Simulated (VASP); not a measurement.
# NbB2 (P6/mmm) in VASP: a series of runs

The runs below take NbB2 through single point, with PBEsol.

Program: VASP 6.6.1. These are calculated values, not measurements. Logs are shortened: lines on timing, memory, paths and dates and some standing lists are left out, and cuts for length are marked.

## Step 1: The cell of the first run

It takes space group P6/mmm (No. 191, hexagonal). Conventional cell: a = 2.975 Å, b = 2.975 Å, c = 3.133 Å, α = 90.00°, β = 90.00°, γ = 120.00°. Within 3.2 Å of Nb (site symmetry 6/mmm) lie 12 B at 2.32 Å and 8 Nb at 2.98 to 3.13 Å. B (site symmetry -6m2) has 3 B at 1.72 Å and 6 Nb at 2.32 Å within 2.4 Å.

## Step 2: Single point, PBEsol (8.01 Å³/atom)

INCAR

```
ALGO     = Normal         # electronic algorithm
EDIFF    = 1E-6           # SCF threshold, eV
ENCUT    = 520            # plane-wave cutoff, eV
GGA      = PS             # functional
ISIF     = 2              # what is computed and relaxed
ISMEAR   = 0              # smearing method
LASPH    = T              # aspherical terms in the spheres
LCHARG   = T              # write CHGCAR
LELF     = T              # ELF
LREAL    = F              # projectors in reciprocal space
LVHAR    = T            
LWAVE    = F              # write WAVECAR
NBANDS   = 16             # bands
NELM     = 60             # most SCF steps
PREC     = Accurate       # precision mode
SIGMA    = 0.1            # smearing width, eV
```

KPOINTS

```
k-points
0
Gamma
  18 18 14
```

POSCAR

```
NbB2
1.0
    2.9753937350      0.0000000000      0.0000000000
   -1.4876968675      2.5767665607      0.0000000000
    0.0000000000      0.0000000000      3.1330013745
Nb B
1 2
Direct
    0.0000000000      0.0000000000      0.0000000000
    0.3333333333      0.6666666667      0.5000000000
    0.6666666667      0.3333333333      0.5000000000
```

Potentials or basis: VASP PAW PBE potentials, release 64 (Nb_sv, B).

Run with:

```sh
> cat potpaw_PBE.64/Nb_sv/POTCAR potpaw_PBE.64/B/POTCAR > POTCAR
> mpirun -np 1 vasp_std > vasp.out
```

OUTCAR:

```text
EDIFF = 1E-6
   ENCUT = 520
   GGA = PS
   ISIF = 2
   ISMEAR = 0
   LASPH = T
   LREAL = F
   NELM = 60
   PREC = Accurate

 ion  position               nearest neighbor table
   1  0.000  0.000  0.000-   2 2.32   3 2.32   2 2.32   3 2.32   2 2.32   2 2.32   3 2.32   3 2.32
                             3 2.32   3 2.32   2 2.32   2 2.32
   2  0.333  0.667  0.500-   3 1.72   3 1.72   3 1.72   1 2.32   1 2.32   1 2.32   1 2.32   1 2.32
                             1 2.32
   3  0.667  0.333  0.500-   2 1.72   2 1.72   2 1.72   1 2.32   1 2.32   1 2.32   1 2.32   1 2.32
                             1 2.32

  LATTYP: Found a hexagonal cell.
 ALAT       =     2.9753937350
 C/A-ratio  =     1.0529703473

  Lattice vectors:

 A1 = (   2.9753937350,   0.0000000000,   0.0000000000)
 A2 = (  -1.4876968675,   2.5767665607,   0.0000000000)
 A3 = (   0.0000000000,   0.0000000000,   3.1330013745)

Analysis of symmetry for initial positions (statically):
=====================================================================
 Subroutine PRICEL returns:
 Original cell was already a primitive cell.

 Routine SETGRP: Setting up the symmetry group for a
 hexagonal supercell.

 Subroutine GETGRP returns: Found 24 space group operations
 (whereof 24 operations were pure point group operations)
 out of a pool of 24 trial point group operations.

The static configuration has the point symmetry D_6h.

Analysis of symmetry for dynamics (positions and initial velocities):
=====================================================================
 Subroutine PRICEL returns:
 Original cell was already a primitive cell.

 Routine SETGRP: Setting up the symmetry group for a
 hexagonal supercell.

 Subroutine GETGRP returns: Found 24 space group operations
 (whereof 24 operations were pure point group operations)
 out of a pool of 24 trial point group operations.

The dynamic configuration has the point symmetry D_6h.

 Subroutine INISYM returns: Found 24 space group operations
 (whereof 24 operations are pure point group operations),
 and found     1 'primitive' translations

----------------------------------------------------------------------------------------

                                     Primitive cell

  volume of cell :      24.0204

  direct lattice vectors                    reciprocal lattice vectors
     2.975393735  0.000000000  0.000000000     0.336089973  0.194041636  0.000000000
    -1.487696867  2.576766561  0.000000000     0.000000000  0.388083273  0.000000000
     0.000000000  0.000000000  3.133001375     0.000000000  0.000000000  0.319182752

  length of vectors
     2.975393735  2.975393735  3.133001375     0.388083273  0.388083273  0.319182752

  position of ions in fractional coordinates (direct lattice)
     0.000000000  0.000000000  0.000000000
     0.333333333  0.666666667  0.500000000
     0.666666667  0.333333333  0.500000000

  ion indices of the primitive-cell ions
   primitive index   ion index
                 1           1
                 2           2
                 3           3

----------------------------------------------------------------------------------------

 KPOINTS: k-points

Automatic generation of k-mesh.
 Grid dimensions read from file:
 generate k-points for:   18   18   14

 Generating k-lattice:

  Cartesian coordinates                     Fractional coordinates (reciprocal lattice)
     0.018671665  0.010780091  0.000000000     0.055555556  0.000000000  0.000000000
     0.000000000  0.021560182  0.000000000     0.000000000  0.055555556  0.000000000
     0.000000000  0.000000000  0.022798768     0.000000000  0.000000000  0.071428571

  Length of vectors
     0.021560182  0.021560182  0.022798768

  Shift w.r.t. Gamma in fractional coordinates (k-lattice)
     0.000000000  0.000000000  0.000000000

 Subroutine IBZKPT returns following result:
 ===========================================

 Found    296 irreducible k-points:

 Following reciprocal coordinates:
            Coordinates               Weight
  0.000000  0.000000  0.000000      1.000000
  0.055556  0.000000  0.000000      6.000000
  0.111111  0.000000  0.000000      6.000000
  0.166667  0.000000  0.000000      6.000000
  0.222222  0.000000  0.000000      6.000000
  0.277778  0.000000  0.000000      6.000000
[... 16 lines left out ...]
  0.333333  0.111111  0.000000     12.000000
  0.388889  0.111111  0.000000     12.000000
 [... further k-points ...]
   k-points           NKPTS =    296   k-points in BZ     NKDIM =    296   number of bands    NBANDS=     16
   number of dos      NEDOS =    301   number of ions     NIONS =      3
   total plane-waves  NPLWV =  13824
   dimension x,y,z NGX =    24 NGY =   24 NGZ =   24
   dimension x,y,z NGXF=    48 NGYF=   48 NGZF=   48
   ions per type =               1   2
   NGX,Y,Z   is equivalent  to a cutoff of  13.41, 13.41, 12.74 a.u.
   NGXF,Y,Z  is equivalent  to a cutoff of  26.82, 26.82, 25.47 a.u.
 SYSTEM =  unknown system
   PREC   = accura    normal or accurate (medium, high low for compatibility)
   ISTART =      0    job   : 0-new  1-cont  2-samecut
   ICHARG =      2    charge: 1-file 2-atom 10-const
   ISPIN  =      1    spin polarized calculation?
   LNONCOLLINEAR =      F non collinear calculations
   LSORBIT =      F    spin-orbit coupling
   LASPH  =      T    aspherical Exc in radial PAW
   ENCUT  =  520.0 eV  38.22 Ry    6.18 a.u.   5.53  5.53  5.83*2*pi/ulx,y,z
   NELM   =     60;   NELMIN=  2; NELMDL= -5     # of ELM steps
   EDIFF  = 0.1E-05   stopping-criterion for ELM
   LREAL  =      F    real-space projection
   EDIFFG = 0.1E-04   stopping-criterion for IOM
   NSW    =      0    number of steps for IOM
   IBRION =     -1    ionic relax: 0-MD 1-quasi-New 2-CG
   NFREE  =      0    steps in history (QN), initial steepest desc. (CG)
   ISIF   =      2    stress and relaxation
   ISYM   =      2    0-nonsym 1-usesym 2-fastsym
   POTIM  = 0.5000    time-step for ionic-motion
   TEBEG  =    0.0;   TEEND  =   0.0 temperature during run
   PSTRESS=    0.0 pullay stress
   NELECT =      19.0000    total number of electrons
   NUPDOWN=      -1.0000    fix difference up-down
   EMIN   =  10.00;   EMAX   =-10.00  energy-range for DOS
   EFERMI =   0.00;   METHOD = LEGACY
   ISMEAR =     0;   SIGMA  =   0.10  broadening in eV -4-tet -1-fermi 0-gaus
   EFERMI_NEDOS =   21; number of points for ismear=-14 and -15
   IALGO  =     38    algorithm
   IMIX   =      4    mixing-type and parameters
     AMIX     =   0.40;   BMIX     =  1.00
     AMIX_MAG =   1.60;   BMIX_MAG =  1.00
  volume/ion in A,a.u.               =       8.01        54.03
  Fermi-wavevector in a.u.,A,eV,Ry     =   1.514024  2.861090 31.188195  2.292268
  Thomas-Fermi vector in A             =   2.623737
   LORBIT       =      0    0 simple, 1 ext, 2 COOP (PROOUT), +10 PAW based schemes
   GGA     = PS    functional components
   LHFCALC =     F    Hartree Fock is set to
   AEXX    =    0.0000 exact exchange contribution
   IVDW    =     0    specifies the selected vdW correction
   LEPSILON=     F    determine dielectric tensor
   LRPA    =     F    only Hartree local field effects (RPA)
 non-spin polarized calculation
 Gauss-broadening in eV      SIGMA  =   0.10
  energy-cutoff  :      520.00
  volume of cell :       24.02
 maximum number of plane-waves:       672
 NGX is ok and might be reduce to    24
   NGX = 11   NGY = 11   NGZ = 11

 number of electron      19.0000000 magnetization

 Free energy of the ion-electron system (eV)
  ---------------------------------------------------
  ext. energy  EPLUGINS =         0.00000000
  ---------------------------------------------------
  free energy    TOTEN  =       -26.95117086 eV

  energy without entropy =      -26.94570097  energy(sigma->0) =      -26.94843592

 E-fermi :  14.5319     XC(G=0): -13.8840

 val. band max:       14.5314239934   @ k =   0.2778   0.2778   0.0714
 cond. band min:      14.5374953195   @ k =   0.0556   0.0000   0.3571
 fundamental gap:      0.0060713261
 Fermi energy:        14.5318713207

 k-point     1 :       0.0000    0.0000    0.0000
  band No.  band energies     occupation
      1     -41.0081      2.00000
      2     -17.2617      2.00000
      3     -16.6646      2.00000
      4     -16.6646      2.00000
      5      -0.6603      2.00000
      6       9.4314      2.00000
[... 8 lines left out ...]
     15      19.0366      0.00000
     16      19.2712      0.00000

 k-point     2 :       0.0556    0.0000    0.0000
  band No.  band energies     occupation
      1     -41.0034      2.00000
      2     -17.2554      2.00000
      3     -16.7027      2.00000
      4     -16.6729      2.00000
      5      -0.5871      2.00000
      6       9.2682      2.00000
[... 8 lines left out ...]
     15      19.7396      0.00000
     16      19.7753      0.00000

 k-point     3 :       0.1111    0.0000    0.0000
  band No.  band energies     occupation
      1     -40.9902      2.00000
      2     -17.2374      2.00000
      3     -16.8112      2.00000
      4     -16.6968      2.00000
      5      -0.3728      2.00000
      6       8.8285      2.00000
[... 8 lines left out ...]
     15      20.5323      0.00000
     16      20.9176      0.00000

 k-point     4 :       0.1667    0.0000    0.0000
  band No.  band energies     occupation
      1     -40.9697      2.00000
      2     -17.2095      2.00000
      3     -16.9741      2.00000
      4     -16.7332      2.00000
      5      -0.0319      2.00000
      6       8.2174      2.00000
[... 8 lines left out ...]
     15      21.4440      0.00000
     16      21.4597      0.00000

 k-point     5 :       0.2222    0.0000    0.0000
  band No.  band energies     occupation
      1     -40.9445      2.00000
      2     -17.1752      2.00000
      3     -17.1689      2.00000
      4     -16.7775      2.00000
      5       0.4156      2.00000
      6       7.5258      2.00000
[... 8 lines left out ...]
     15      21.5226      0.00000
     16      22.8172      0.00000

 k-point     6 :       0.2778    0.0000    0.0000
  band No.  band energies     occupation
      1     -40.9176      2.00000
      2     -17.3705      2.00000
      3     -17.1384      2.00000
      4     -16.8242      2.00000
      5       0.9468      2.00000
      6       6.8091      2.00000
[... 8 lines left out ...]
     15      21.8845      0.00000
     16      24.3220      0.00000
[... 267 lines left out ...]
 k-point    21 :       0.2222    0.1111    0.0000
  band No.  band energies     occupation
      1     -40.9093      2.00000
      2     -17.3901      2.00000
      3     -17.1271      2.00000
      4     -16.8835      2.00000
      5       1.1334      2.00000
      6       6.7854      2.00000
[... 8 lines left out ...]
     15      22.2453      0.00000
     16      24.2820      0.00000

 k-point    22 :       0.2778    0.1111    0.0000
  band No.  band energies     occupation
      1     -40.8853      2.00000
      2     -17.5490      2.00000
      3     -17.0943      2.00000
      4     -16.9398      2.00000
      5       1.7259      2.00000
      6       6.1408      2.00000
[... 8 lines left out ...]
     15      22.3542      0.00000
     16      25.0859      0.00000

 k-point    23 :       0.3333    0.1111    0.0000
  band No.  band energies     occupation
      1     -40.8657      2.00000
      2     -17.6761      2.00000
      3     -17.0675      2.00000
      4     -16.9854      2.00000
      5       2.3552      2.00000
      6       5.4855      2.00000
[... 8 lines left out ...]
     15      23.4080      0.00000
     16      24.6136      0.00000

 k-point    24 :       0.3889    0.1111    0.0000
  band No.  band energies     occupation
      1     -40.8528      2.00000
      2     -17.7579      2.00000
      3     -17.0499      2.00000
      4     -17.0150      2.00000
      5       2.9626      2.00000
      6       4.8664      2.00000
[... 8 lines left out ...]
     15      24.1813      0.00000
     16      24.2675      0.00000

 [... further k-points ...]
[... 5 lines left out ...]
  --------------------------------------------------------------------------------------
  -------------------------------------------------------------------------------------
  Total        7.4438505      7.4438505      7.3721803      0.0000000     -0.0000000      0.0000000
  in kB      496.5101391    496.5101391    491.7296819      0.0000000     -0.0000000      0.0000000
  external PRESSURE =     494.9166534 kB  Pullay stress =       0.0000000 kB

 VOLUME and BASIS-vectors are now :
 -----------------------------------------------------------------------------
  energy-cutoff  :      520.00
  volume of cell :       24.02
      direct lattice vectors                 reciprocal lattice vectors
     2.975393735  0.000000000  0.000000000     0.336089973  0.194041636  0.000000000
    -1.487696867  2.576766561  0.000000000     0.000000000  0.388083273  0.000000000
     0.000000000  0.000000000  3.133001375     0.000000000  0.000000000  0.319182752

 POSITION                                       TOTAL-FORCE (eV/Angst)
 -----------------------------------------------------------------------------------
      0.00000      0.00000      0.00000        -0.000000     -0.000000      0.000000
     -0.00000      1.71784      1.56650        -0.000000      0.000000      0.000000
      1.48770      0.85892      1.56650         0.000000     -0.000000     -0.000000
 -----------------------------------------------------------------------------------
    total drift:                               -0.000000      0.000000      0.000000

  FREE ENERGIE OF THE ION-ELECTRON SYSTEM (eV)
  ---------------------------------------------------
  free  energy   TOTEN  =       -26.9511708610 eV

  energy  without entropy=      -26.9457009738  energy(sigma->0) =      -26.94843592
```

Run time: 32 s. Hardware: 1 thread of Intel Xeon 6975P-C (Granite Rapids), shared host; peak memory 0.23 GiB.

Results:

```yaml
Free_energy: -26.9512 eV
Pressure: 49.5 GPa
Band_gap_on_the_k_mesh: zero (an odd number of electrons rules out a gap without spin polarisation)
```

Levels at points of the mesh, in eV from the Fermi level:
```csv
k point,band 6,band 7,band 8,band 9,band 10,band 11,band 12,band 13
"(0.00, 0.00, 0.00)",-5.10,-5.10,-5.05,-3.17,1.56,1.56,3.82,3.82
"(0.50, 0.00, 0.00)",-10.06,-5.90,-5.28,-4.69,0.43,1.85,3.00,3.78
"(0.00, 0.00, 0.50)",-9.37,-2.37,-2.37,-2.27,-2.27,-1.45,-1.45,1.12
"(0.50, 0.00, 0.50)",-8.48,-7.20,-6.70,-3.40,2.85,3.52,4.05,6.11
```

Caveat: the cell stands under pressure; the PAW data sets were made with another functional, which shifts forces and pressure a little.

## Step 3: Single point, PBEsol (8.28 Å³/atom)

This run uses another cell than the first one, of 8.28 Å³/atom.

INCAR

```
ALGO = Normal
EDIFF = 1E-6
ENCUT = 520
GGA = PS
ISIF = 2
ISMEAR = 0
LASPH = T
LCHARG = F
LREAL = F
LWAVE = F
NBANDS = 16
NELM = 80
PREC = Accurate
SIGMA = 0.1
```

KPOINTS is that of step 2.

POSCAR

```
NbB2
1.0
    3.0069756594      0.0000000000      0.0000000000
   -1.5034878297      2.6041173096      0.0000000000
    0.0000000000      0.0000000000      3.1721109474
Nb B
1 2
Direct
    0.0000000000      0.0000000000      0.0000000000
    0.3333333333      0.6666666667      0.5000000000
    0.6666666667      0.3333333333      0.5000000000
```

Potentials or basis: VASP PAW PBE potentials, release 64 (Nb_sv, B).

Run with:

```sh
> cat potpaw_PBE.64/Nb_sv/POTCAR potpaw_PBE.64/B/POTCAR > POTCAR
> mpirun -np 1 vasp_std > vasp.out
```

It took 31 s on 1 thread of Intel Xeon 6975P-C (Granite Rapids), shared host; peak memory 0.23 GiB.

Results (log left out):

| Quantity | Value |
| --- | --- |
| Free energy | -27.1645 eV |
| Pressure | 34.1 GPa |
| Band gap on the k mesh | zero (an odd number of electrons rules out a gap without spin polarisation) |

Stress tensor (GPa, compression positive):
```
34.25  0.00  0.00
 0.00 34.25  0.00
 0.00  0.00 33.81
```

Levels at points of the mesh, in eV from the Fermi level:
```tsv
k point	band 5	band 6	band 7	band 8	band 9	band 10	band 11	band 12	band 13	band 14
(0.00, 0.00, 0.00)	-14.99	-4.92	-4.92	-4.87	-3.17	1.47	1.47	3.66	3.66	4.42
(0.50, 0.00, 0.00)	-11.26	-10.02	-5.72	-5.09	-4.59	0.40	1.82	2.87	3.61	6.42
(0.00, 0.00, 0.50)	-12.11	-9.20	-2.28	-2.28	-2.17	-2.17	-1.39	-1.39	1.02	4.15
(0.50, 0.00, 0.50)	-12.12	-8.41	-6.98	-6.49	-3.43	2.68	3.36	3.91	5.85	6.17
```

Caveat: the cell stands under pressure; the PAW data sets were made with another functional, which shifts forces and pressure a little.

[end of part 1 of 2]
